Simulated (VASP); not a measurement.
# MnS: magnetic orders, part 3 of 3

Aim: compare collinear orders of MnS. The start is a computed cell from the Materials Project.

VASP 6.6.1, plane waves and PAW; the level of theory is named at each step.

Still holding for the runs below: The k-mesh is coarse for a metal.

So far, largest spin moment in the PAW sphere (μB): step 2 (magnetic order, start order fm, signs ++++, r2SCAN, from parallel moments) 4.46; step 3 (magnetic order, start order AFM 1, signs +--+, r2SCAN, from moments of both signs) 4.45; step 4 (magnetic order, start order AFM 2, signs ++--, r2SCAN, from moments of both signs) 4.34; step 5 (magnetic order, start order ferri 3, signs +++-, r2SCAN, from moments of both signs) 4.47.

### Step 7. No spin polarisation

This step: r2SCAN, no spin polarisation; plane waves and PAW (Mn_pv, S) (VASP 6.6.1).

A run without spin shows what magnetism as such gains.

File INCAR:

```
SYSTEM = MnS
PREC = Accurate
ENCUT = 350
EDIFF = 1E-06
NELM = 150
ISMEAR = 0
SIGMA = 0.05
LREAL = .FALSE.
ALGO = Normal
METAGGA = R2SCAN
LASPH = .TRUE.
NBANDS = 47
LORBIT = 11
LWAVE = .FALSE.
LCHARG = .FALSE.
AMIX = 0.2
BMIX = 1E-04
AMIX_MAG = 0.8
BMIX_MAG = 1E-04
```

File POSCAR:

```
MnS
1.0
    3.6599920276      2.1130973824      5.9418405554
   -3.6599920276      2.1130973824      5.9418405554
    0.0000000000     -2.1130973823      2.9709202777
Mn S
4 4
Direct
    0.0000000000      0.0000000000      0.0000000000
    0.0000000000      0.5000000000      0.0000000000
    0.5000000000      0.0000000000      0.0000000000
    0.5000000000      0.5000000000      0.0000000000
    0.2500000000      0.2500000000      0.5000000000
    0.2500000000      0.7500000000      0.5000000000
    0.7500000000      0.2500000000      0.5000000000
    0.7500000000      0.7500000000      0.5000000000
```

File KPOINTS:

```
Automatic mesh
0
Gamma
3 3 6
0 0 0
```

Potentials, in the order of the species: Mn_pv and S (PBE family, release 64).

Run with:

```sh
$ mpirun -np 1 vasp_std
```

The program printed:

```text
[... set-up lines as in an earlier step ...]
 entering main loop
       N       E                     dE             d eps       ncg     rms          rms(c)
DAV:   1     0.700818829800E+03    0.70082E+03   -0.34616E+04  2192   0.139E+03
DAV:   2    -0.270230364198E+02   -0.72784E+03   -0.70286E+03  1968   0.438E+02
DAV:   3    -0.102896770334E+03   -0.75874E+02   -0.72308E+02  2286   0.137E+02
DAV:   4    -0.106601665499E+03   -0.37049E+01   -0.34874E+01  2442   0.268E+01
DAV:   5    -0.106716018423E+03   -0.11435E+00   -0.11255E+00  2304   0.514E+00    0.252E+01
DAV:   6    -0.854799118196E+02    0.21236E+02   -0.86461E+01  2324   0.527E+01    0.153E+01
DAV:   7    -0.852030789747E+02    0.27683E+00   -0.49955E+00  2257   0.144E+01    0.118E+01
DAV:   8    -0.853798828466E+02   -0.17680E+00   -0.18534E-01  2260   0.225E+00    0.876E+00
DAV:   9    -0.859561074271E+02   -0.57622E+00   -0.33101E-01  1989   0.330E+00    0.110E+00
DAV:  10    -0.859587095821E+02   -0.26022E-02   -0.49370E-02  2443   0.142E+00    0.844E-01
DAV:  11    -0.859668969291E+02   -0.81873E-02   -0.13611E-02  2188   0.446E-01    0.549E-01
DAV:  12    -0.859683161334E+02   -0.14192E-02   -0.23105E-03  2234   0.338E-01    0.369E-01
DAV:  13    -0.859696344721E+02   -0.13183E-02   -0.14527E-03  2384   0.175E-01    0.138E-01
DAV:  14    -0.859697082742E+02   -0.73802E-04   -0.23091E-04  2248   0.114E-01    0.460E-02
DAV:  15    -0.859697006532E+02    0.76211E-05   -0.50754E-05  2517   0.374E-02    0.353E-02
DAV:  16    -0.859697090604E+02   -0.84072E-05   -0.98145E-06  2042   0.211E-02    0.126E-02
DAV:  17    -0.859697079768E+02    0.10835E-05   -0.13808E-06  1314   0.635E-03    0.197E-02
DAV:  18    -0.859697112788E+02   -0.33020E-05   -0.81388E-07  1234   0.647E-03    0.160E-02
DAV:  19    -0.859697141390E+02   -0.28602E-05   -0.90547E-07  1271   0.643E-03    0.828E-03
DAV:  20    -0.859697156083E+02   -0.14693E-05   -0.47097E-07  1245   0.310E-03    0.617E-03
DAV:  21    -0.859697165669E+02   -0.95856E-06   -0.21708E-07  1185   0.253E-03
   1 F= -.85969717E+02 E0= -.85935934E+02  d E =-.675661E-01
```

Wall time 2.9 min (1 MPI rank of Intel Xeon 6975P-C (Granite Rapids), shared host); peak memory 0.25 GiB.

From OUTCAR (step 7):

```text
   k-points           NKPTS =     20   k-points in BZ     NKDIM =     20   number of bands    NBANDS=     47

   NELECT =      76.0000    total number of electrons

 E-fermi :   6.0817

 k-point     1 :       0.0000    0.0000    0.0000
  band No.  band energies     occupation
    ...
     36       5.9135      2.00000
     37       5.9235      1.99999
     38       5.9235      1.99999
     39       6.0484      1.65431
     40       6.0522      1.59565
     41       6.1499      0.05368
     42       6.1499      0.05368
     43       6.2595      0.00000
     44       7.1597      0.00000
     45       8.7801      0.00000
    ...

  Total      -18.4050725    -18.4047871    -18.5198808      0.0000000      0.0001980      0.0000000
  in kB     -213.8977493   -213.8944325   -215.2320145      0.0000000      0.0023013      0.0000000
  external PRESSURE =    -214.3413988 kB  Pullay stress =       0.0000000 kB

 POSITION                                       TOTAL-FORCE (eV/Angst)
 -----------------------------------------------------------------------------------
      0.00000      0.00000      0.00000        -0.000000      0.000000      0.000000
     -1.83000      1.05655      2.97092        -0.000000     -0.000000     -0.000000
      1.83000      1.05655      2.97092        -0.000000      0.000000      0.000000
      0.00000      2.11310      5.94184         0.000000     -0.000000     -0.000000
      0.00000      0.00000      4.45638        -0.000000     -0.000000      0.000000
     -1.83000      1.05655      7.42730        -0.000000      0.000000      0.000000
      1.83000      1.05655      7.42730        -0.000000      0.000000      0.000000
      0.00000      2.11310     10.39822         0.000000      0.000000     -0.000000
 -----------------------------------------------------------------------------------
    total drift:                               -0.000000     -0.000000      0.000000

  FREE ENERGIE OF THE ION-ELECTRON SYSTEM (eV)
  ---------------------------------------------------
  free  energy   TOTEN  =       -85.9697165669 eV

  energy  without entropy=      -85.9021504670  energy(sigma->0) =      -85.93593352

[... 7 parts as in an earlier step ...]

[... 9 further parts left out ...]
```

This run has no spin polarisation, although Mn can carry a moment.

This step gave:

| Property | Result |
| --- | --- |
| electronic cycles | 21 |
| free energy (TOTEN) | -85.9697 eV |
| energy at zero smearing | -85.9359 eV |
| Fermi energy | 6.082 eV |
| metallic | yes |

Energy at zero smearing: -85.93593 eV.

### Step 8. Summary

This step: collinear magnetic orders, r2SCAN; plane waves and PAW (VASP 6.6.1).

This step runs nothing: it gathers the runs above.

Numbers from this step:

* mean moment in the lowest run: 4.343 μB
* nearest-neighbour exchange: -3.721 meV

Orders, by row:

```csv
order,signs,energy above the lowest (meV/magnetic atom),total moment (μB),mean moment on carriers (μB),gap on the mesh (eV),"signs at the end, of the atoms given a moment"
fm,++++,122.7,19.7,4.456,0,++++
afm 1,+--+,92.93,0,4.449,0.1934,+--+
afm 2,++--,0,0,4.343,1.835,++--
ferri 3,+++-,53.93,9.994,4.404,0.0774,+++-
nm,,3512,0,0,0,-
```

E = E0 - sum over pairs, each once, of J e_i.e_j with unit vectors; J > 0 favours parallel moments; fitted to the orders that kept their signs. Exchange, by row:

```csv
pair,distance in the start cell (Å),J (meV)
Mn-Mn,3.65,-3.721
Mn-Mn,5.17,-16.73
```

### Step 9. What came out

* mean moment in the lowest run: 4.34 μB
* nearest-neighbour exchange: -3.72 meV

**Reading.** The lowest run started as afm 2 and holds 4.34 μB on average over the atoms that were given a moment; the next state, from ferri 3, lies 53.9 meV a magnetic atom higher. It ends with the signs ++-- and a net moment of 0.00 μB a cell: opposed moments that cancel. The fit leaves 0.01 meV a magnetic atom unexplained; farther shells are lumped into these constants. On this k mesh the moments and energy differences of a metal are not converged, and no denser mesh was tried, so the order found is tentative. Only these collinear orders were tried, and their comparison leaves spin-orbit coupling out.

[Lines on the potential files, build, host, timing and source positions are cut from VASP's logs without a mark.]

[Logs are printed without paths, hosts, clocks, repeated set-up lines and the standing remarks that a program may print on its own settings, such as how far it seeks lower states.]

[Hosts, paths, dates, database ids (printed as entryN), source tags and the programs' standing remarks are cut or masked in the printed files.]

[Runs that stopped without an error message from VASP are left out.]

[In band tables of VASP the shares of atoms and orbitals are scaled to a sum of 1 inside the atoms' spheres.]
